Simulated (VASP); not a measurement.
# SnH8N2Cl6 (Fm-3m) in VASP: a series of runs, part 2 of 2

VASP 6.6.1. The steps go on from the part before.

## 3. Single point, r2SCAN

POSCAR

```
SnH8N2Cl6
1.0
    0.0000000000      5.0260205500      5.0260205500
    5.0260205500      0.0000000000      5.0260205500
    5.0260205500      5.0260205500      0.0000000000
Sn H N Cl
1 8 2 6
Direct
    0.0000000000      0.0000000000      0.0000000000
    0.3088419900      0.3088419900      0.3088419900
    0.9265259700      0.6911580100      0.6911580100
    0.3088419900      0.3088419900      0.0734740300
    0.6911580100      0.9265259700      0.6911580100
    0.0734740300      0.3088419900      0.3088419900
    0.6911580100      0.6911580100      0.6911580100
    0.3088419900      0.0734740300      0.3088419900
    0.6911580100      0.6911580100      0.9265259700
    0.2500000000      0.2500000000      0.2500000000
    0.7500000000      0.7500000000      0.7500000000
    0.2435251700      0.7564748300      0.2435251700
    0.2435251700      0.7564748300      0.7564748300
    0.7564748300      0.2435251700      0.7564748300
    0.7564748300      0.2435251700      0.2435251700
    0.2435251700      0.2435251700      0.7564748300
    0.7564748300      0.7564748300      0.2435251700
```

INCAR.step1

```
SYSTEM = SnH8N2Cl6
  PREC = Accurate
  ENCUT = 520
  ISMEAR = -1
  SIGMA = 0.02
  LREAL = Auto
  LASPH = .TRUE.
  NELM = 60
  NBANDS = 51
  GGA = PE
  ALGO = Normal
  EDIFF = 1E-4
  LWAVE = .TRUE.
  LCHARG = .FALSE.
```

INCAR.step2

```
SYSTEM = SnH8N2Cl6
  PREC = Accurate
  ENCUT = 520
  EDIFF = 1E-6
  ISMEAR = -1
  SIGMA = 0.02
  LREAL = Auto
  LASPH = .TRUE.
  NELM = 60
  ALGO = Normal
  ISIF = 2
  LWAVE = .FALSE.
  LCHARG = .FALSE.
  METAGGA = R2SCAN
  LMIXTAU = .TRUE.
  NBANDS = 51
  ISTART = 1
```

KPOINTS

```
regular mesh
0
G
  6 6 6
  0 0 0
```

Potentials or basis: VASP PAW PBE potentials, release 64 (Sn_d, H, N, Cl).

Launch:

```bash
> cat potpaw_PBE.64/Sn_d/POTCAR potpaw_PBE.64/H/POTCAR potpaw_PBE.64/N/POTCAR potpaw_PBE.64/Cl/POTCAR > POTCAR
> cp INCAR.step1 INCAR
> mpirun -np 1 vasp_std > vasp.out
> cp INCAR.step2 INCAR
> mpirun -np 1 vasp_std > vasp.out
```

OUTCAR:

```text
SYSTEM = SnH8N2Cl6
   PREC = Accurate
   ENCUT = 520
   EDIFF = 1E-6
   ISMEAR = -1
   LREAL = Auto
   LASPH = .TRUE.
   NELM = 60
   ISIF = 2
   METAGGA = R2SCAN
   ISTART = 1

 ion  position               nearest neighbor table
   1  0.000  0.000  0.000-  12 2.45  13 2.45  14 2.45  15 2.45  16 2.45  17 2.45
   2  0.309  0.309  0.309-  10 1.02
   3  0.927  0.691  0.691-  11 1.02
   4  0.309  0.309  0.073-  10 1.02
   5  0.691  0.927  0.691-  11 1.02
   6  0.073  0.309  0.309-  10 1.02
   7  0.691  0.691  0.691-  11 1.02
   8  0.309  0.073  0.309-  10 1.02
   9  0.691  0.691  0.927-  11 1.02
  10  0.250  0.250  0.250-   2 1.02   4 1.02   6 1.02   8 1.02
  11  0.750  0.750  0.750-   7 1.02   5 1.02   3 1.02   9 1.02
  12  0.244  0.756  0.244-   1 2.45
  13  0.244  0.756  0.756-   1 2.45
  14  0.756  0.244  0.756-   1 2.45
  15  0.756  0.244  0.244-   1 2.45
  16  0.244  0.244  0.756-   1 2.45
  17  0.756  0.756  0.244-   1 2.45

  LATTYP: Found a face centered cubic cell.
 ALAT       =    10.0520411000

  Lattice vectors:

 A1 = (   0.0000000000,   5.0260205500,   5.0260205500)
[... 202 lines left out ...]
 fundamental gap:      2.9016129337
 Fermi energy:         0.2626082314

 k-point     1 :       0.0000    0.0000    0.0000
  band No.  band energies     occupation
      1     -21.3190      2.00000
      2     -21.3190      2.00000
      3     -21.1165      2.00000
      4     -21.1165      2.00000
      5     -21.1165      2.00000
      6     -19.2943      2.00000
[... 821 lines left out ...]
     48       9.5919      0.00000
     49       9.6262      0.00000
 [bands above 49 left out]

------------------------ aborting loop because EDIFF is reached ----------------------------------------

  FORCE on cell =-STRESS in cart. coord.  units (eV):
  Direction    XX          YY          ZZ          XY          YZ          ZX
  --------------------------------------------------------------------------------------
  -------------------------------------------------------------------------------------
  Total       -0.1504114     -0.1504114     -0.1504114     -0.0000000      0.0000000      0.0000000
  in kB       -0.9490486     -0.9490486     -0.9490486     -0.0000000      0.0000000      0.0000000
  external PRESSURE =      -0.9490486 kB  Pullay stress =       0.0000000 kB

 VOLUME and BASIS-vectors are now :
 -----------------------------------------------------------------------------
  energy-cutoff  :      520.00
  volume of cell :      253.92
      direct lattice vectors                 reciprocal lattice vectors
     0.000000000  5.026020550  5.026020550    -0.099482283  0.099482283  0.099482283
     5.026020550  0.000000000  5.026020550     0.099482283 -0.099482283  0.099482283
     5.026020550  5.026020550  0.000000000     0.099482283  0.099482283 -0.099482283

 POSITION                                       TOTAL-FORCE (eV/Angst)
 -----------------------------------------------------------------------------------
      0.00000      0.00000      0.00000         0.000000      0.000000      0.000000
      3.10449      3.10449      3.10449         0.034619      0.034619      0.034619
      6.94755      8.13051      8.13051        -0.034619      0.034619      0.034619
      1.92153      1.92153      3.10449        -0.034619     -0.034619      0.034619
      8.13051      6.94755      8.13051         0.034619     -0.034619      0.034619
      3.10449      1.92153      1.92153         0.034619     -0.034619     -0.034619
[... 9 lines left out ...]
      5.02602      5.02602      2.44793         0.000000      0.000000      0.002227
      5.02602      5.02602      7.60412         0.000000      0.000000     -0.002227
 -----------------------------------------------------------------------------------
    total drift:                                0.000000      0.000000      0.000000

  FREE ENERGIE OF THE ION-ELECTRON SYSTEM (eV)
  ---------------------------------------------------
  free  energy   TOTEN  =      -121.2114194357 eV

  energy  without entropy=     -121.2114194357  energy(sigma->0) =     -121.21141944
```

Run time: 12 min. Hardware: 1 thread of Intel Xeon 6975P-C (Granite Rapids), shared host; peak memory 0.51 GiB.

What came out:

| Item | Value |
| --- | --- |
| Free energy | -121.2114 eV |
| Pressure | -0.1 GPa |
| Largest force | 0.060 eV/Å |
| Band gap on the k mesh | 2.90 eV |

Forces in eV/Å, atoms in the order of the input:
```
Sn   0.000  0.000  0.000
H    0.035  0.035  0.035
H   -0.035  0.035  0.035
H   -0.035 -0.035  0.035
H    0.035 -0.035  0.035
H    0.035 -0.035 -0.035
H   -0.035 -0.035 -0.035
H   -0.035  0.035 -0.035
H    0.035  0.035 -0.035
N    0.000  0.000  0.000
N    0.000  0.000  0.000
Cl   0.000  0.002  0.000
Cl  -0.002  0.000  0.000
Cl   0.000 -0.002  0.000
Cl   0.002  0.000  0.000
Cl   0.000  0.000  0.002
Cl   0.000  0.000 -0.002
```

Levels at points of the mesh, in eV from the valence-band top:
```tsv
k point	band 33	band 34	band 35	band 36	band 37	band 38	band 39	band 40	band 41	band 42
(0.00, 0.00, 0.00)	-0.48	-0.48	0.00	0.00	0.00	2.90	5.96	6.98	7.05	7.05
(0.50, 0.00, 0.00)	-0.48	-0.48	-0.30	-0.26	-0.26	3.83	6.82	7.30	7.48	8.34
(0.50, 0.50, 0.00)	-0.78	-0.67	-0.66	-0.66	-0.01	4.09	7.75	8.02	8.02	8.34
```

Caveat: the PAW data sets were made with another functional, which shifts forces and pressure a little; spin-orbit coupling is left out, which moves the levels of the heavy elements.
